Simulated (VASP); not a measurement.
# Selenium with optB86b-vdW: from relaxation to properties

Wanted: the relaxed cell of Selenium and its properties. The steps: relaxing cell and atoms (optB86b-vdW), second relaxation, single point with fields (optB86b-vdW), band structure (optB86b-vdW), density of states (optB86b-vdW), optical spectrum (optB86b-vdW) and field gradients at the nuclei (optB86b-vdW). Left out of this account: 1 further run (relaxation: it shows nothing beyond the runs told). The start is a cell from a database of measured crystal structures.

Method: optB86b-vdW; plane waves and PAW (Se), in VASP 6.6.1.

This is a report of a sequence of runs, with most program output left out.

## 1. Set-up

Before any relaxation, the start is as follows. The structure is trigonal, space group P3_121 (No. 152). The conventional cell has a = 4.366 Å, b = 4.366 Å, c = 4.954 Å, α = 90.00°, β = 90.00°, γ = 120.00°. Nearest to Se lie 2 Se at 2.37 Å.

As a file:

```cif
data_structure
_symmetry_space_group_name_H-M 'P3_121'
_symmetry_Int_Tables_number 152
_cell_length_a 4.3662
_cell_length_b 4.3662
_cell_length_c 4.9536
_cell_angle_alpha 90.000
_cell_angle_beta 90.000
_cell_angle_gamma 120.000
_cell_volume 81.78
loop_
_atom_site_label
_atom_site_type_symbol
_atom_site_symmetry_multiplicity
_atom_site_Wyckoff_symbol
_atom_site_fract_x
_atom_site_fract_y
_atom_site_fract_z
_atom_site_occupancy
Se1 Se 3 a 0.22540 0.00000 0.33333 1
```

## 2. Relaxing cell and atoms (optB86b-vdW)

The start need not lie at this functional's minimum. ISIF = 3 frees volume, shape and positions, and EDIFFG sets the threshold on forces and stress at which the search stops. optB86b-vdW pairs nonlocal correlation with a less repulsive exchange of B86b form. LUSE_VDW switches on a nonlocal correlation term for dispersion.

File INCAR:

```
SYSTEM = Se
PREC = Accurate
ENCUT = 400
EDIFF = 1E-06
NELM = 100
ISMEAR = 0
SIGMA = 0.05
LREAL = .FALSE.
ALGO = Normal
GGA = MK
AGGAC = 0
LUSE_VDW = .TRUE.
PARAM1 = 0.1234
PARAM2 = 1
LASPH = .TRUE.
NBANDS = 15
LORBIT = 11
LWAVE = .FALSE.
LCHARG = .FALSE.
KPAR = 2
IBRION = 2
NSW = 60
ISIF = 3
EDIFFG = -0.01
```

File POSCAR:

```
Se
1.0
    4.3662000000      0.0000000000      0.0000000000
   -2.1831000000      3.7812401180      0.0000000000
    0.0000000000      0.0000000000      4.9536000000
Se
3
Direct
    0.2254000000      0.0000000000      0.3333333333
    0.0000000000      0.2254000000      0.6666666667
    0.7746000000      0.7746000000      0.0000000000
```

File KPOINTS:

```
Automatic mesh
0
Gamma
5 5 4
0 0 0
```

Potentials, in the order of the species: Se (PBE family, release 64).

On the command line:

```bash
$ mpirun -np 2 vasp_std
```

The job ended after 3 min (2 MPI ranks of Intel Xeon 6975P-C (Granite Rapids), shared host; peak memory 0.65 GiB; 5.9 min of CPU time).

The gap is read on the k-mesh alone, so it is an upper bound where the band edges lie off the mesh. The PAW data sets were made with PBE, which is usual practice but a small mismatch for other functionals. The run keeps the 6 symmetry operations of its start, so it cannot find a distortion of lower symmetry.

Relaxation path:

```tsv
step	energy less that of the first step (eV)	largest force (eV/Å)	pressure (GPa)	volume (Å³)
1	0.0000	0.6236	1.92	81.78
2	-0.0113	0.2555	-2.52	85.70
3	-0.0314	0.1036	-0.68	83.90
4	-0.0405	0.1022	-0.61	82.93
5	-0.0631	0.1083	-0.26	80.04
6	-0.0759	0.1414	1.15	74.34
7	-0.0778	0.1339	0.70	75.80
8	-0.0790	0.0841	-0.62	76.05
9	-0.0807	0.0071	-0.05	75.94
10	-0.0807	0.0046	-0.07	75.94
11	-0.0808	0.0018	-0.04	75.83
12	-0.0808	0.0009	-0.02	75.72
```

```tsv
conventional cell, symmetrised	before	after	change
a (Å)	4.366	4.114	-5.8 %
b (Å)	4.366	4.114	-5.8 %
c (Å)	4.954	5.166	+4.3 %
volume (Å³/atom)	27.26	25.24	-7.4 %
```

The atoms that moved most (Å, as changes of fractional coordinates times the final cell):

```tsv
atom	dx	dy	dz	length
Se2	-0.042	0.073	0.000	0.084
Se1	0.084	0.000	0.000	0.084
Se3	-0.042	-0.073	0.000	0.084
```

The relaxed structure:

```
Se
1.0
     4.11418    0.00000    0.00000
    -2.05709    3.56298    0.00000
     0.00000    0.00000    5.16564
Se
3
Cartesian
  1.0115 0.0000 1.7219
  -0.5057 0.8759 3.4438
  1.5514 2.6870 0.0000
```

A gap read on the k-mesh alone can miss the band edges.

Numbers from this step:

```
electrons                       : 18
bands                           : 15
irreducible k-points            : 17
symmetry operations             : 6
free energy (TOTEN)             : -5.877 eV
Fermi energy                    : 3.549 eV
pressure                        : -0.01787 GPa
metallic                        : no
valence top at k                : 0.4, 0.2, 0.5
conduction bottom at k          : 0, 0, 0.5
least direct gap at k           : 0.4, 0.2, 0.5
SCF cycles over all ionic steps : 76
gap on the k-mesh               : 0.9388 eV
least direct gap on the k-mesh  : 0.9741 eV
```

It ends with a largest force of 0.001 eV/Å and a pressure of -0.02 GPa. The volume lies -7.4 % from that of the database's start, which holds the thermal and zero-point expansion of its experiment.

## 3. Second relaxation

The basis stayed that of the start cell while the cell moved. A rerun from the cell reached resets it; the error of the finite cutoff stays. The mesh changes with the cell too.

INCAR is that of step 2.

File POSCAR:

```
Se
1.0
    4.1141758701      0.0000000000      0.0000000000
   -2.0570879350      3.5629808191      0.0000000000
    0.0000000000      0.0000000000      5.1656371600
Se
3
Direct
    0.2458469863      0.0000000000      0.3333333333
    0.0000000000      0.2458469863      0.6666666667
    0.7541530137      0.7541530137      0.0000000000
```

File KPOINTS:

```
Automatic mesh
0
Gamma
6 6 4
0 0 0
```

On the command line:

```bash
$ mpirun -np 2 vasp_std
```

Run time: 36 s. Hardware: 2 MPI ranks; peak memory 0.69 GiB; 69 s of CPU time.

Little changed from the start: no atom moved by 0.005 Å and no cell edge by 0.1 %.

This step gave:

```yaml
irreducible_k_points: 24
free_energy_toten: -5.875 eV
fermi_energy: 3.519 eV
pressure: 0.02718 GPa
valence_top_at_k: 0.3333, 0.3333, 0.5
conduction_bottom_at_k: 0.3333, 0.3333, 0.5
least_direct_gap_at_k: 0.3333, 0.3333, 0.5
scf_cycles_over_all_ionic_steps: 16
gap_on_the_k_mesh: 0.5279 eV
least_direct_gap_on_the_k_mesh: 0.5279 eV
```

It ends with a largest force of 0.007 eV/Å and a pressure of 0.03 GPa. The volume moved by only 0.09 %, so the volume is settled.

## 4. Single point with fields (optB86b-vdW)

The relaxed cell gets a fresh self-consistent run, on a basis set for its own volume, to fix the density and to check the remaining stress.

INCAR, as its differences from that of step 3:

```diff
@@ -18,7 +18,5 @@
 LWAVE = .FALSE.
-LCHARG = .FALSE.
-KPAR = 2
-IBRION = 2
-NSW = 60
-ISIF = 3
-EDIFFG = -0.01
+LCHARG = .TRUE.
+ISIF = 2
+LELF = .TRUE.
+LVHAR = .TRUE.
```

File POSCAR:

```
Se
1.0
    4.1138034383      0.0000000000      0.0000000000
   -2.0569017191      3.5626582837      0.0000000000
    0.0000000000      0.0000000000      5.1620728960
Se
3
Direct
    0.2458572994      0.0000000000      0.3333333333
    0.0000000000      0.2458572994      0.6666666667
    0.7541427006      0.7541427006      0.0000000000
```

KPOINTS is that of step 3.

On the command line:

```bash
$ mpirun -np 2 vasp_std
```

Elapsed: 15 s, on 2 MPI ranks; peak memory 0.51 GiB; 28 s of CPU time.

This step gave:

```
SCF cycles                     : 12
bands                          : 16
Fermi energy                   : 3.559 eV
pressure                       : 0.02657 GPa
gap on the k-mesh              : 0.528 eV
least direct gap on the k-mesh : 0.528 eV
```

Valence electrons inside each PAW sphere by angular momentum. Sphere charges, by row:

```tsv
atom	s (e)	p (e)	d (e)	tot (e)
Se1	1.525	2.134	0.052	3.71
Se2	1.525	2.134	0.052	3.71
Se3	1.525	2.134	0.052	3.71
```

Valence density in the ac plane at fractional y = 0.000, with atoms of Se within 0.2 Å of it. It is the smooth field of the valence electrons, not physical close to the nuclei.

Ten even steps from '_' (0.02 e/Å³) to '@' (0.78 e/Å³), each cell a mean:
```
==::..__________..::++**####
==::..__________..::==**##**
==::..____________..--++##**
==::..__________..::==**##**
==--..__________..::++**####
==--....________..::++####**
==--::::....____..::==******
==++++++==--........--======
++##%%@@%%##==::......::----
++%%@@##%%@@**--..____....--
**%%++__--@@%%==..______..::
**%%++__--@@%%==..______..::
++%%@@##%%@@##--..____....--
++##%%@@%%##==::......::----
==++++++==--........::--====
==--::::....____..::==******
==--....________..::++####**
```
Columns run along a (4.1 Å), rows up along c (5.2 Å). Atoms in or near the plane, at fractional coordinates: Se at (0.25, 0.33).

ELF in the ac plane at fractional y = 0.000, with atoms of Se within 0.2 Å of it. It is the smooth field of the valence electrons, not physical close to the nuclei.

Ten even steps from '_' (0.01) to '@' (0.87), each cell a mean:
```
**++::..______..==**%%%%%%##
**++::..________::==**##%%##
**==::..________..--++######
**++::..________::==**##%%##
**++::..______..==##%%%%%%##
**++--::..____..++%%@@@@%%##
**++====--::....==##@@@@%%##
****######**==::::++%%%%%%##
##%%%%%%@@@@##==..::++******
##%%%%%%@@@@@@##::....::--++
##%%##**%%@@@@%%--______::==
##%%##**%%@@@@%%--______::==
##%%%%%%@@@@@@##::....::--==
##%%%%%%@@@@##==..::++******
**########**==::::++%%%%%%##
**++====--::....==##@@@@%%##
**++--::..____..++%%@@@@%%##
```
Columns run along a (4.1 Å), rows up along c (5.2 Å). Atoms in or near the plane, at fractional coordinates: Se at (0.25, 0.33).

Electrostatic potential energy in the ac plane at fractional y = 0.000, with atoms of Se within 0.2 Å of it. With pseudopotentials it is smooth inside the atoms' cores, unlike the true potential.

Ten even steps from '0' (-47 eV) to '9' (4 eV), each cell a mean:
```
88999999998766
89999999998877
89999999998888
89999999998878
88999999998766
88999999998756
88999999998777
88878899999888
87423589999998
73000168999999
61042048999999
61042048999999
73000068999999
87423589999998
88878899999888
88999999998767
88999999998756
```
Columns run along a (4.1 Å; values clipped at the 3rd and 97th percentile), rows up along c (5.2 Å). Atoms in or near the plane, at fractional coordinates: Se at (0.25, 0.33).

In this run the pressure is 0.03 GPa, small enough to go on.

## 5. Band structure (optB86b-vdW)

The mesh alone shows little of the dispersion and can miss band extrema, so KPOINTS_OPT adds a path through the symmetry points after the self-consistent cycle.

INCAR, as its differences from that of step 4:

```diff
@@ -15,8 +15,6 @@
 LASPH = .TRUE.
-NBANDS = 15
+NBANDS = 22
 LORBIT = 11
 LWAVE = .FALSE.
-LCHARG = .TRUE.
-ISIF = 2
-LELF = .TRUE.
-LVHAR = .TRUE.
+LCHARG = .FALSE.
+KPAR = 2
```

POSCAR is that of step 4.

KPOINTS is that of step 4.

File KPOINTS_OPT:

```
Line mode
16
Line-mode
Reciprocal
  0.00000000   0.00000000   0.00000000 GAMMA
  0.50000000   0.00000000   0.00000000 M

  0.50000000   0.00000000   0.00000000 M
  0.33333333   0.33333333   0.00000000 K

  0.33333333   0.33333333   0.00000000 K
  0.00000000   0.00000000   0.00000000 GAMMA

  0.00000000   0.00000000   0.00000000 GAMMA
  0.00000000   0.00000000   0.50000000 A

  0.00000000   0.00000000   0.50000000 A
  0.50000000   0.00000000   0.50000000 L

  0.50000000   0.00000000   0.50000000 L
  0.33333333   0.33333333   0.50000000 H

  0.33333333   0.33333333   0.50000000 H
  0.00000000   0.00000000   0.50000000 A

  0.50000000   0.00000000   0.50000000 L
  0.50000000   0.00000000   0.00000000 M

  0.33333333   0.33333333   0.00000000 K
  0.33333333   0.33333333   0.50000000 H
```

On the command line:

```bash
$ mpirun -np 2 vasp_std
```

Wall time 37 s (2 MPI ranks); peak memory 0.69 GiB; 71 s of CPU time.

Spin-orbit coupling is off here; it would split degenerate levels.

This step gave:

| Quantity | Value |
| --- | --- |
| bands | 22 |
| Fermi energy | 3.549 eV |
| pressure | 0.02700 GPa |
| least gap on mesh and path | 0.4655 eV |
| least direct gap on mesh and path | 0.5279 eV |
| valence top at k | 0.3778, 0.2444, 0.5 |

Electronic bands along the path, in eV, zero at the valence-band top; v1 is the highest filled band, c1 the lowest empty one:

```tsv
point	v4	v3	v2	v1	c1	c2	c3	c4
Γ	-3.43	-1.83	-1.83	-0.52	1.40	1.40	2.00	6.42
0.47 of the way	-3.61	-1.69	-1.33	-0.84	1.39	1.53	2.35	5.59
M	-3.66	-3.42	-1.46	-0.98	1.44	1.70	4.06	4.58
0.53 of the way	-3.45	-3.30	-2.15	-1.80	2.21	2.67	3.82	5.35
K	-3.12	-3.12	-2.92	-2.29	3.09	3.09	3.59	6.07
0.47 of the way	-3.42	-2.07	-1.63	-1.39	1.93	2.06	2.59	5.69
Γ	-3.43	-1.83	-1.83	-0.52	1.40	1.40	2.00	6.42
0.47 of the way	-3.01	-1.80	-1.58	-0.73	1.10	1.15	1.52	6.30
A	-3.05	-1.35	-1.34	-1.34	0.92	0.93	0.93	5.81
0.47 of the way	-3.59	-1.92	-1.71	-1.24	1.44	1.94	2.46	6.25
L	-4.14	-2.31	-1.84	-0.11	1.27	2.44	2.84	6.03
0.53 of the way	-4.85	-1.38	-1.21	-0.03	1.04	2.26	2.52	6.42
H	-5.28	-1.13	-0.06	-0.06	0.47	2.19	2.19	7.12
0.47 of the way	-4.16	-1.70	-1.45	-0.92	1.21	2.36	2.67	6.18
A	-3.05	-1.35	-1.34	-1.34	0.92	0.93	0.93	5.81
jump to L	-4.14	-2.31	-1.84	-0.11	1.27	2.44	2.84	6.03
0.47 of the way	-3.82	-2.03	-1.92	-1.16	1.59	2.40	3.10	5.51
M	-3.66	-3.42	-1.46	-0.98	1.44	1.70	4.06	4.58
jump to K	-3.12	-3.12	-2.92	-2.29	3.09	3.09	3.59	6.07
0.47 of the way	-4.14	-2.81	-1.62	-0.93	2.14	2.97	2.98	6.69
H	-5.28	-1.13	-0.06	-0.06	0.47	2.19	2.19	7.12
```

The path lowers the gap by 0.06 eV against the mesh alone, so a band edge lies off the mesh.

## 6. Density of states (optB86b-vdW)

A density of states needs more k-points than a total energy; ISMEAR = -5 takes tetrahedra, and LORBIT projects the states on the PAW spheres. The mesh is finer than in the run before.

INCAR, as its differences from that of step 5:

```diff
@@ -5,3 +5,3 @@
 NELM = 100
-ISMEAR = 0
+ISMEAR = -5
 SIGMA = 0.05
@@ -20 +20,2 @@
 KPAR = 2
+NEDOS = 2001
```

POSCAR is that of step 5.

File KPOINTS:

```
Automatic mesh
0
Gamma
8 8 6
0 0 0
```

On the command line:

```bash
$ mpirun -np 2 vasp_std
```

Wall time 29 s (2 MPI ranks); peak memory 0.72 GiB.

Numbers from this step:

| Property | Result |
| --- | --- |
| irreducible k-points | 50 |
| free energy (TOTEN) | -5.877 eV |
| Fermi energy | 3.343 eV |
| pressure | 0.01821 GPa |
| valence top at k | 0.375, 0.25, 0.5 |
| conduction bottom at k | 0.375, 0.25, 0.5 |
| least direct gap at k | 0.375, 0.25, 0.5 |
| gap on the k-mesh | 0.7554 eV |
| least direct gap on the k-mesh | 0.7554 eV |

The density of states has structure finer than the step of the table below, so its rows give means over 1 eV, whole bins alone (the curve runs from -12.0 to 8.07 eV). Peaks (eV: height): total -4.9: 3.97, -1.7: 4.10, 1.3: 3.92, 2.3: 4.07; Se p -4.9: 2.04, -1.7: 2.14, 1.3: 2.11, 2.3: 2.39; Se s -11.2: 1.58; Se d 2.3: 0.150, 6.0: 0.417, 7.0: 0.284, 7.6: 0.484.

States under -12.0 eV and over 8.1 eV are left out. Table of density of states by energy, zero at the valence-band top; means over each step; values in states/eV/cell:

```tsv
energy (eV)	total	Se p	Se s	Se d
-11	1.25	0.0381	0.926	0.00305
-10	0.208	0.00499	0.166	2.0e-4
-9	0	0	0	0
-8	0	0	0	0
-7	0	0	0	0
-6	0.584	0.278	0.00702	0.00340
-5	2.70	1.37	0.0473	0.0248
-4	2.12	1.08	0.0690	0.0174
-3	1.21	0.608	0.0457	0.0130
-2	2.62	1.34	0.0763	0.0379
-1	2.47	1.37	0.0641	0.0335
0	0.313	0.181	0.0121	0.00463
1	1.43	0.765	0.0675	0.0406
2	2.83	1.61	0.0761	0.0962
3	1.55	0.990	0.0203	0.0477
4	0.183	0.128	0.00201	0.00389
5	0.389	0.0358	0.00135	0.0559
6	1.65	0.152	0.00797	0.249
7	1.41	0.123	0.0167	0.239
```

The gap on this mesh is 0.76 eV, over the 0.47 eV of the band run, since this mesh misses a band edge. In the top eV of the valence band the largest shares in the PAW spheres are Se p 57 %; in the lowest eV of the conduction band, Se p 54 %. The rest lies in smaller channels or between the spheres.

## 7. Optical spectrum (optB86b-vdW)

LOPTICS sums transitions from filled to empty bands. NBANDS is raised for it.

INCAR, as its differences from that of step 6:

```diff
@@ -5,3 +5,3 @@
 NELM = 100
-ISMEAR = -5
+ISMEAR = 0
 SIGMA = 0.05
@@ -15,3 +15,3 @@
 LASPH = .TRUE.
-NBANDS = 22
+NBANDS = 33
 LORBIT = 11
@@ -20,2 +20,4 @@
 KPAR = 2
-NEDOS = 2001
+LOPTICS = .TRUE.
+NEDOS = 1500
+CSHIFT = 0.1
```

POSCAR is that of step 6.

KPOINTS is that of step 6.

On the command line:

```bash
$ mpirun -np 2 vasp_std
```

Elapsed: 32 s, on 2 MPI ranks; peak memory 0.75 GiB.

With so small a gap the low-energy part of the spectrum hangs on the few k-points near the gap and is not converged. These are independent-particle spectra without excitons or local fields, and fine structure depends on the mesh and on CSHIFT.

Numbers from this step:

```yaml
scf_cycles: 11
bands: 33
fermi_energy: 3.560 eV
pressure: 0.02386 GPa
gap_on_the_k_mesh: 0.7555 eV
least_direct_gap_on_the_k_mesh: 0.7555 eV
```

The imaginary dielectric function has structure finer than the step of the table below, so its rows give means over 1 eV, whole bins alone (the curve runs from 0 to 25.0 eV). Peaks (eV: height): xx 0.7: 9.46, 1.5: 15.6, 2.5: 30.6; zz 1.5: 38.0, 2.4: 51.3.

The imaginary dielectric function by photon energy; means over each step:

```tsv
photon energy (eV)	xx	zz
1	6.73	11.1
2	19.3	34.4
3	19.3	27.6
4	6.63	8.47
5	3.70	5.58
6	3.09	4.60
7	3.29	4.13
8	4.14	3.49
9	5.33	2.92
10	4.07	2.21
11	2.66	1.83
12	2.27	1.27
13	1.52	1.04
14	1.11	0.811
15	0.955	0.642
16	0.859	0.622
17	0.652	0.661
18	0.422	0.421
19	0.379	0.315
20	0.297	0.244
21	0.244	0.202
22	0.183	0.164
23	0.132	0.124
24	0.0983	0.0835
```

Table of real dielectric function by photon energy:

```tsv
photon energy (eV)	xx	zz
0.0	19.9	28.6
0.5	22.5	31.2
1.0	18.8	35.0
1.5	21.1	28.7
2.0	21.7	28.2
2.5	7.31	-2.38
3.0	-5.40	-7.43
3.5	-5.89	-14.3
4.0	-5.00	-8.18
4.5	-1.79	-4.67
5.0	-0.375	-3.15
5.5	0.0817	-2.42
6.0	0.633	-2.33
6.5	1.15	-1.47
7.0	1.44	-2.12
7.5	1.74	-1.82
8.0	2.00	-1.29
8.5	1.73	-1.51
9.0	0.822	-1.48
9.5	-0.890	-1.74
10.0	-1.33	-0.819
10.5	-1.55	-1.45
11.0	-1.43	-1.85
11.5	-1.05	-1.29
12.0	-1.23	-1.07
12.5	-1.29	-0.945
13.0	-1.21	-0.842
13.5	-0.983	-0.765
14.0	-0.806	-0.772
14.5	-0.658	-0.511
15.0	-0.620	-0.482
15.5	-0.478	-0.267
16.0	-0.493	-0.199
16.5	-0.490	-0.163
17.0	-0.508	-0.334
17.5	-0.450	-0.310
18.0	-0.256	-0.204
18.5	-0.174	-0.157
19.0	-0.153	-0.0993
19.5	-0.0833	-0.0353
20.0	-0.0168	0.0502
20.5	0.0280	0.0777
21.0	0.0575	0.112
21.5	0.0914	0.157
22.0	0.118	0.180
22.5	0.169	0.215
23.0	0.208	0.250
23.5	0.252	0.272
24.0	0.277	0.309
24.5	0.311	0.343
```

This mesh misses the point of the least direct gap (0.53 eV in the band run), so the true onset lies lower. The mean of ε2 over directions passes 5 % of its top at 0.56 eV, against a least direct gap of 0.76 eV on this mesh; what lies under the gap is the tail of the broadening by CSHIFT.

## 8. Field gradients at the nuclei (optB86b-vdW)

Field gradients probe how far the charge around each nucleus departs from cubic symmetry; LASPH keeps the non-spherical terms inside the spheres.

File INCAR:

```
SYSTEM = Se
PREC = Accurate
ENCUT = 400
EDIFF = 1E-07
NELM = 100
ISMEAR = 0
SIGMA = 0.05
LREAL = .FALSE.
ALGO = Normal
GGA = MK
AGGAC = 0
LUSE_VDW = .TRUE.
PARAM1 = 0.1234
PARAM2 = 1
LASPH = .TRUE.
NBANDS = 15
LORBIT = 11
LWAVE = .FALSE.
LCHARG = .FALSE.
KPAR = 2
LEFG = .TRUE.
```

POSCAR is that of step 7.

File KPOINTS:

```
Automatic mesh
0
Gamma
6 6 4
0 0 0
```

On the command line:

```bash
$ mpirun -np 2 vasp_std
```

The job ended after 26 s (2 MPI ranks; peak memory 0.68 GiB; 49 s of CPU time).

This step gave:

| Quantity | Value |
| --- | --- |
| SCF cycles | 13 |
| bands | 15 |
| irreducible k-points | 24 |
| free energy (TOTEN) | -5.875 eV |
| Fermi energy | 3.519 eV |
| pressure | 0.02720 GPa |
| valence top at k | 0.3333, 0.3333, 0.5 |
| conduction bottom at k | 0.3333, 0.3333, 0.5 |
| least direct gap at k | 0.3333, 0.3333, 0.5 |
| gap on the k-mesh | 0.5279 eV |
| least direct gap on the k-mesh | 0.5279 eV |

Electric field gradients, by row:

```tsv
atom	Vxx (V/Å²)	Vyy (V/Å²)	Vzz (V/Å²)	asymmetry
Se1	303.6	156.8	-460.4	0.319
Se2	303.6	156.8	-460.4	0.319
Se3	303.6	156.8	-460.4	0.319
```

The largest gradient, -460.44 V/Å², sits on Se3 and like sites; the stable nuclei of Se have no quadrupole moment in their ground state, so NMR and NQR don't see it.

## 9. Results

| Quantity | Value |
| --- | --- |
| relaxed volume | 25.22 Å³/atom |
| relaxed conventional cell a, b, c | 4.114, 4.114, 5.162 Å; angles 90.0, 90.0, 120.0° |
| space group after relaxing, within 0.02 Å | P3_121 (No. 152) |
| band gap | 0.466 eV, indirect (least direct gap of that run 0.528 eV) |
| gap among the points of the DOS mesh alone, an upper bound | 0.755 eV |
| strongest peak of ε2, mean over directions | 2.44 eV |
| largest field gradient Vzz | -460.44 V/Å² on Se3 |

In words: With optB86b-vdW, Selenium relaxes to 25.22 Å³/atom in space group P3_121 (held by the symmetry of the run) and has an indirect gap of 0.466 eV. Against the listed cell the volume lies -7.5 % (a -5.8 %, c +4.2 %). Band structure (optB86b-vdW): The path shows an indirect gap of 0.47 eV (valence top between L and H, conduction bottom at H). The least direct gap is 0.53 eV. Semilocal functionals usually underestimate gaps. Spin-orbit coupling is left out; it would split some degenerate bands. No search among competing phases was made. All values are for a static lattice at zero temperature.

[Lines on the potential files, build, host, timing and source positions are cut from VASP's logs without a mark.]

[Logs are printed without paths, hosts, clocks, repeated set-up lines and the standing remarks that a program may print on its own settings, such as how far it seeks lower states.]

[Hosts, paths, dates, database ids (printed as entryN), source tags and the programs' standing remarks are cut or masked in the printed files.]

[A measured line is paired with the nearest computed mode of its activity, which favours agreement.]

[In band tables of VASP the shares of atoms and orbitals are scaled to a sum of 1 inside the atoms' spheres.]
